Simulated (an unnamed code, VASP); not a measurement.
**K4Sn3Se8 (Ccce): VASP beside the unnamed code**

Aim: how closely do two programs agree when they are given the same cell, functional and k mesh? The structure shown is the start of the unnamed-code relaxation below; VASP solves that cell, so the two are compared at the walk's first step.

Program: the unnamed code. Level of theory: plane waves, with VASP 6.6.1 beside it; PBEsol. Results are calculated unless marked as measured.

## Step 1: The starting structure

The structure is orthorhombic, space group Ccce (No. 68). The conventional cell has a = 8.313 Å, b = 27.990 Å, c = 8.284 Å, α = 90.00°, β = 90.00°, γ = 90.00°. K has 8 Se at 3.34 to 3.60 Å and 1 K at 3.59 Å nearest. K has 6 Se at 3.38 to 3.48 Å and 1 K at 3.59 Å nearest. Nearest to Sn lie 4 Se at 2.49 to 2.64 Å. Nearest to Sn lie 4 Se at 2.55 Å. Nearest to Se lie 2 Sn at 2.55 to 2.64 Å and 2 K at 3.34 to 3.35 Å. Nearest to Se lie 1 Sn at 2.49 Å and 5 K at 3.38 to 3.60 Å. Farther neighbours and most contacts between anions are not listed.

## Step 2: unnamed code: relaxation, PBEsol

The unnamed code runs on its default PAW (the set named soft_2) files.

The two programs are compared at the cell with which this relaxation starts, whose forces are those of its first step.

Contents of input.yaml:

```yaml
crystal:
  lattice:
    - [4.1567034, -13.9948898, 0.0]
    - [4.1567034, 13.9948898, 0.0]
    - [0.0, 0.0, 8.2839783]
  atoms:
    - { symbol: K, position: [0.10465255, 0.89534745, 0.0] }
    - { symbol: K, position: [0.89534745, 0.10465255, 0.0] }
    - { symbol: K, position: [0.39534745, 0.60465255, 0.5] }
    - { symbol: K, position: [0.60465255, 0.39534745, 0.5] }
    - { symbol: K, position: [0.7670396, 0.2329604, 0.0] }
    - { symbol: K, position: [0.2329604, 0.7670396, 0.0] }
    - { symbol: K, position: [0.7329604, 0.2670396, 0.5] }
    - { symbol: K, position: [0.2670396, 0.7329604, 0.5] }
    - { symbol: Sn, position: [0.62640846, 0.37359154, 0.0] }
    - { symbol: Sn, position: [0.37359154, 0.62640846, 0.0] }
    - { symbol: Sn, position: [0.87359154, 0.12640846, 0.5] }
    - { symbol: Sn, position: [0.12640846, 0.87359154, 0.5] }
    - { symbol: Sn, position: [0.5, 0.5, 0.0] }
    - { symbol: Sn, position: [0.0, 0.0, 0.5] }
    - { symbol: Se, position: [0.77717308, 0.89882828, 0.66195832] }
    - { symbol: Se, position: [0.89882828, 0.77717308, 0.33804168] }
    - { symbol: Se, position: [0.27717308, 0.39882828, 0.83804168] }
    - { symbol: Se, position: [0.10117172, 0.22282692, 0.33804168] }
    - { symbol: Se, position: [0.39882828, 0.27717308, 0.16195832] }
    - { symbol: Se, position: [0.60117172, 0.72282692, 0.16195832] }
    - { symbol: Se, position: [0.99249581, 0.64618965, 0.68039193] }
    - { symbol: Se, position: [0.00750419, 0.35381035, 0.68039193] }
    - { symbol: Se, position: [0.64618965, 0.99249581, 0.31960807] }
    - { symbol: Se, position: [0.35381035, 0.00750419, 0.31960807] }
    - { symbol: Se, position: [0.50750419, 0.85381035, 0.81960807] }
    - { symbol: Se, position: [0.49249581, 0.14618965, 0.81960807] }
    - { symbol: Se, position: [0.85381035, 0.50750419, 0.18039193] }
    - { symbol: Se, position: [0.14618965, 0.49249581, 0.18039193] }
    - { symbol: Se, position: [0.72282692, 0.60117172, 0.83804168] }
    - { symbol: Se, position: [0.22282692, 0.10117172, 0.66195832] }
basis:
  ecutwfc: 420
  xc_grid: 2
hamiltonian:
  xc: pbesol
kpoints:
  mp_grid: { grid: [4, 4, 4] }
scf:
  occupations: { method: fermi_dirac, width: 0.01 }
  max_iter: 150
output:
  forces: true
  stress: true
relax:
  f_tol: 0.01
  max_steps: 60
  cell: {}
checkpoint:
  write: "../pbesol.run"
  compress: false
  write_wavefunctions: false
  write_every: 100000
```

Started as:

```
dft run input.yaml --threads 4 --pin off --max-ram 5652MiB --backend cpu --events-out ev --progress --plain --runs-dir out
```

Numbers of over 12 decimals in the logs are rounded to 6 here.

What it wrote:

```text
Engine: dft, aarch64-unknown-linux-gnu
Pseudopotentials: kind: paw
Pseudopotential: K, paw, valence charge 9, recommended cutoff 420 eV (normal), K.paw
Pseudopotential: Sn, paw, valence charge 14, recommended cutoff 420 eV (normal), Sn.paw
Pseudopotential: Se, paw, valence charge 16, recommended cutoff 420 eV (normal), Se.paw
Functional definition: PBEsol
  exchange = pbesol_x
  correlation = pbesol_c
Crystal: 30 atoms, lattice volume = 963.801 Å³
Basis set: ecut = 420 eV, 18809 PW (Γ), exchange–correlation on 200×200×120 points (8 copies of the dense FFT grid, shifted against one another)
Bands: 248, of which v1, the nominal top of the filled ones, is band 206 counted from 1 (205 counted from 0)
Symmetry: 8 space group operations
Space group: Ccce (ITA 68), of the structure as read, at distance tolerance 9.9e-5 Å
k-points: 21 of 64
Non-local potential: K, projectors of the file, l = 0: 3, l = 1: 2, l = 2: 2
Non-local potential: Sn, projectors of the file, l = 0: 2, l = 1: 2, l = 2: 2, l = 3: 2
Non-local potential: Se, projectors of the file, l = 0: 2, l = 1: 2, l = 2: 3, l = 3: 1
PAW form: soft (Blöchl's): semilocal exchange-correlation on the pseudo side does not see the compensation charge
PAW frozen core: K, regenerated for the run's functional, and the local potential with it (the file was generated under x = pbe(κ = 0.804, μ = 0.219515), c = pbe(β = 0.066725))
PAW frozen core: Sn, regenerated for the run's functional, and the local potential with it (the file was generated under x = pbe(κ = 0.804, μ = 0.219515), c = pbe(β = 0.066725))
PAW frozen core: Se, regenerated for the run's functional, and the local potential with it (the file was generated under x = pbe(κ = 0.804, μ = 0.219515), c = pbe(β = 0.066725))
PAW one-centre angular grid: K, 110 points (default); XC on 64 Gauss nodes
PAW one-centre angular grid: Sn, 590 points (default); XC on 64 Gauss nodes
PAW one-centre angular grid: Se, 590 points (default); XC on 64 Gauss nodes
Initial density: superposition of atomic densities (neutral atoms: chi_scale 0, normalization atom), corrected by the library's trained network
Initial wavefunctions: pseudopotential atomic-orbital guess
Functional: x = pbesol(κ = 0.804, μ = 0.123457), c = pbesol(β = 0.046)
SCF iter   1: F=—  HF=-134637.242887 eV  |F-HF|=—  |Δ(HF+E_count)|=         —  Δρ=2.94e-3  dr2=1.72e-1  ethr=1.77e-3  ⟨swp⟩=6.8  Hψ=21698  notcnv=0  defer=249
preconditioner: auto → Resta (q_TF=auto, 2.368 Å⁻¹)  ε∞=2.9  [insulator: Δε(μ)=1.435 eV  Ē_g=11.475 eV  σ=0.010 eV  W_gap=1.00  n_scr=218 (ndim 8)  ℏωp=15.9 eV  f_vac=0.113  D(μ)=0.00/eV (n_scr^D=0)  ε∞_Penn≈2.9]
SCF iter   2: F=—  HF=-134637.204189 eV  |F-HF|=—  |Δ(HF+E_count)|=   3.87e-2  Δρ=1.25e-3  dr2=1.85e-2  ethr=4.18e-5  ⟨swp⟩=3.0  Hψ=7128  notcnv=0  defer=756
SCF iter   3: F=—  HF=-134637.202533 eV  |F-HF|=—  |Δ(HF+E_count)|=   1.66e-3  Δρ=6.15e-4  dr2=4.37e-3  ethr=4.49e-6  ⟨swp⟩=2.0  Hψ=5842  notcnv=0  defer=756
SCF iter   4: F=—  HF=-134637.203130 eV  |F-HF|=—  |Δ(HF+E_count)|=   5.97e-4  Δρ=1.83e-4  dr2=4.55e-4  ethr=1.06e-6  ⟨swp⟩=3.0  Hψ=8904  notcnv=0  defer=756
SCF iter   5: F=—  HF=-134637.203323 eV  |F-HF|=—  |Δ(HF+E_count)|=   1.93e-4  Δρ=5.89e-5  dr2=4.22e-5  ethr=1.11e-7  ⟨swp⟩=2.0  Hψ=8778  notcnv=0  defer=756
SCF iter   6: F=—  HF=-134637.203636 eV  |F-HF|=—  |Δ(HF+E_count)|=   3.13e-4  Δρ=1.71e-5  dr2=2.50e-6  ethr=1.02e-8  ⟨swp⟩=2.0  Hψ=8778  notcnv=0  defer=756
SCF iter   7: F=—  HF=-134637.203641 eV  |F-HF|=—  |Δ(HF+E_count)|=   4.33e-6  Δρ=3.19e-6  dr2=1.23e-7  ethr=6.06e-10  ⟨swp⟩=2.0  Hψ=6300  notcnv=0  defer=756
SCF iter   8: F=-134637.203641 eV  HF=-134637.203641 eV  |F-HF|=4.05e-8  |Δ(HF+E_count)|=   2.55e-7  Δρ=8.89e-7  dr2=1.68e-8  ethr=2.43e-11  ⟨swp⟩=4.0  Hψ=15192  notcnv=0
SCF 1 converged in 8 iterations: F = -134637.203641 eV  dr2 = 1.68e-8
  greatest PAW one-centre occupation: 1.000 electrons in one spin orbital (limit 2), on the Se atom at site 18 (counted from 0), in its partial waves of l = 2
relax step   1: F+E_penalty+E_count = -134637.20364086 eV  Δ(F+E_penalty+E_count) = +0.000e0 eV  max|allowed force component| = 1.335e-1 eV/Å  Δτ_max = 0.0000 Å  P = -0.482 GPa  Ω = 963.801 Å³  (8 SCF iters, dr2 threshold 1.00e-7 eV, accepted)
[...]
relax step   5: F+E_penalty+E_count = -134637.31493074 eV  Δ(F+E_penalty+E_count) = -2.182e-3 eV  max|allowed force component| = 8.221e-3 eV/Å  Δτ_max = 0.0095 Å  P = -0.006 GPa  Ω = 923.287 Å³  energy of the carried Pulay correction = +4.856e-3 eV  (7 SCF iters, dr2 threshold 5.86e-8 eV, accepted)
[...]
relax step   6: F+E_penalty+E_count = -134637.31031577 eV  Δ(F+E_penalty+E_count) = +4.615e-3 eV  max|allowed force component| = 8.225e-3 eV/Å  Δτ_max = 0.0000 Å  P = -0.007 GPa  Ω = 923.287 Å³  stress off target by 8.37e-3 GPa  SCF on the basis re-selected at this cell (its energy is not comparable with the rows above)  (6 SCF iters)
basis re-selected at this cell: Δ(F+E_penalty+E_count) = +4.615e-3 eV, ΔP = -0.001 GPa vs the last step (what re-selecting the basis moved, of the pressure what is left beyond the Pulay correction that the steps carried, after the strain that the cell walked since its last selection, with what the two solves' SCF thresholds leave and, on support functions, any second-order correction that the steps lacked; it is no m [...]
SCF converged after 6 iterations
Free energy (F): -134637.310316 eV
Harris-Foulkes:  -134637.310316 eV  (|F-HF|=8.73e-11)
Internal energy: -134637.310316 eV  (E = F + TS)
E sigma→0 (E₀):  -134637.310316 eV
Fermi energy:    5.940989 eV
--- Per-component energies (eV) ---
  E_band       = -8204.034412
  E_kinetic    = 5054.860401
  E_local      = -57720.282230  (includes V_loc(G=0)·N_el)
  E_nonlocal   = -9553.053125
  E_hartree    = 28189.236766
  E_xc         = -4991.837340
  E_vxc        = -3455.620827  (∫ρ·V_xc dr)
  E_paw        = -60389.853864  (= ΣΔE_a)
  E_vpaw       = 1091.597574  (= ΣTr[D̂ρ^β])
  E_aug_tail   = -0.009563  (compensation charges beyond the density's cutoff)
  E_ewald      = -35245.078686
  E_core_change = 18.707327  (= ΣΔE_core)
  E_smearing   = -0.000000  (= −TS)
  E_closure    = -0.000000  (closes the sum)
  Σ components = -134637.310316   (vs F -134637.310316, Δ=0.00e0)
--- Forces (eV/Å), atoms counted from 1 ---
  atom   1  K      0.00000000    -0.00181524     0.00000000
  atom   2  K     -0.00000000     0.00181524     0.00000000
  atom   3  K     -0.00000000     0.00181524    -0.00000000
  atom   4  K      0.00000000    -0.00181524     0.00000000
  atom   5  K      0.00000000    -0.00547013     0.00000000
  atom   6  K     -0.00000000     0.00547013    -0.00000000
  atom   7  K     -0.00000000     0.00547013    -0.00000000
  atom   8  K      0.00000000    -0.00547013     0.00000000
  atom   9  Sn    -0.00000000     0.00822458    -0.00000000
  atom  10  Sn     0.00000000    -0.00822458     0.00000000
  atom  11  Sn     0.00000000    -0.00822458     0.00000000
  atom  12  Sn    -0.00000000     0.00822458    -0.00000000
  atom  13  Sn     0.00000000    -0.00000000     0.00000000
  atom  14  Sn    -0.00000000     0.00000000    -0.00000000
  atom  15  Se     0.00276616     0.00227531    -0.00237430
  atom  16  Se     0.00276616    -0.00227531     0.00237430
  atom  17  Se     0.00276616     0.00227531     0.00237430
  atom  18  Se    -0.00276616     0.00227531     0.00237430
  atom  19  Se     0.00276616    -0.00227531    -0.00237430
  atom  20  Se    -0.00276616     0.00227531    -0.00237430
  atom  21  Se    -0.00141842     0.00015300     0.00080808
  atom  22  Se     0.00141842    -0.00015300     0.00080808
  atom  23  Se    -0.00141842    -0.00015300    -0.00080808
  atom  24  Se     0.00141842     0.00015300    -0.00080808
  atom  25  Se     0.00141842    -0.00015300    -0.00080808
  atom  26  Se    -0.00141842     0.00015300    -0.00080808
  atom  27  Se     0.00141842     0.00015300     0.00080808
  atom  28  Se    -0.00141842    -0.00015300     0.00080808
  atom  29  Se    -0.00276616    -0.00227531     0.00237430
  atom  30  Se    -0.00276616    -0.00227531    -0.00237430
  max |Σ_I F_I| component: 2.60e-18 eV/Å
--- Stress (GPa, compression-positive) ---
       -0.006323       0.000000       0.000000
        0.000000      -0.008372      -0.000000
        0.000000      -0.000000      -0.007315
  P = ⅓ Tr σ = -0.0073 GPa (-0.073 kbar)
--- Relaxed structure (5 steps of the walk, 5 accepted, 1 SCFs on fresh bases) ---
  F+E_penalty+E_count = -134637.31031577 eV   max|allowed force component| = 8.225e-3 eV/Å   (the final SCF, on the basis selected at the relaxed cell)
  cell:  # Å, volume = 923.2865 Å³
    - [4.083384, -13.889865, 0]
    - [4.083384, 13.889865, 0]
    - [0, 0, 8.139323]
  atoms:
    - { symbol: K, position: [0.105653, 0.894347, 0] }
    - { symbol: K, position: [0.894347, 0.105653, 0] }
    - { symbol: K, position: [0.394347, 0.605653, 0.500000] }
    - { symbol: K, position: [0.605653, 0.394347, 0.500000] }
    - { symbol: K, position: [0.765876, 0.234124, 0] }
    - { symbol: K, position: [0.234124, 0.765876, 0] }
    - { symbol: K, position: [0.734124, 0.265876, 0.500000] }
    - { symbol: K, position: [0.265876, 0.734124, 0.500000] }
    - { symbol: Sn, position: [0.626370, 0.373630, 0] }
    - { symbol: Sn, position: [0.373630, 0.626370, 0] }
    - { symbol: Sn, position: [0.873630, 0.126370, 0.500000] }
    - { symbol: Sn, position: [0.126370, 0.873630, 0.500000] }
    - { symbol: Sn, position: [0.5, 0.5, 0] }
    - { symbol: Sn, position: [-1.1141570114620206e-19, 0, 0.500000] }
    - { symbol: Se, position: [0.772894, 0.895377, 0.665704] }
    - { symbol: Se, position: [0.895377, 0.772894, 0.334296] }
    - { symbol: Se, position: [0.272894, 0.395377, 0.834296] }
    - { symbol: Se, position: [0.104623, 0.227106, 0.334296] }
    - { symbol: Se, position: [0.395377, 0.272894, 0.165704] }
    - { symbol: Se, position: [0.604623, 0.727106, 0.165704] }
    - { symbol: Se, position: [0.988028, 0.641755, 0.685399] }
    - { symbol: Se, position: [0.011972, 0.358245, 0.685399] }
    - { symbol: Se, position: [0.641755, 0.988028, 0.314601] }
    - { symbol: Se, position: [0.358245, 0.011972, 0.314601] }
    - { symbol: Se, position: [0.511972, 0.858245, 0.814601] }
    - { symbol: Se, position: [0.488028, 0.141755, 0.814601] }
    - { symbol: Se, position: [0.858245, 0.511972, 0.185399] }
    - { symbol: Se, position: [0.141755, 0.488028, 0.185399] }
    - { symbol: Se, position: [0.727106, 0.604623, 0.834296] }
    - { symbol: Se, position: [0.227106, 0.104623, 0.665704] }
```

It took 20 min on 4 threads of Arm Neoverse N1, shared host.

In the SCF lines HF is the Harris–Foulkes energy and dr2 the Hartree energy of the density residual, in eV; the loop may stop once dr2 is under the threshold and the program's other checks hold. Hψ counts applications of the Hamiltonian.

(Part 1 of 2 ends here.)

[Lines on the potential files, build, host, timing and source positions are cut from VASP's logs without a mark.]

[Logs are printed without paths, hosts, clocks, repeated set-up lines and the standing remarks that a program may print on its own settings, such as how far it seeks lower states.]

[Hosts, paths, dates, database ids (printed as entryN), source tags and the programs' standing remarks are cut or masked in the printed files.]

[VASP runs that did not converge can be left out without a line of their own.]
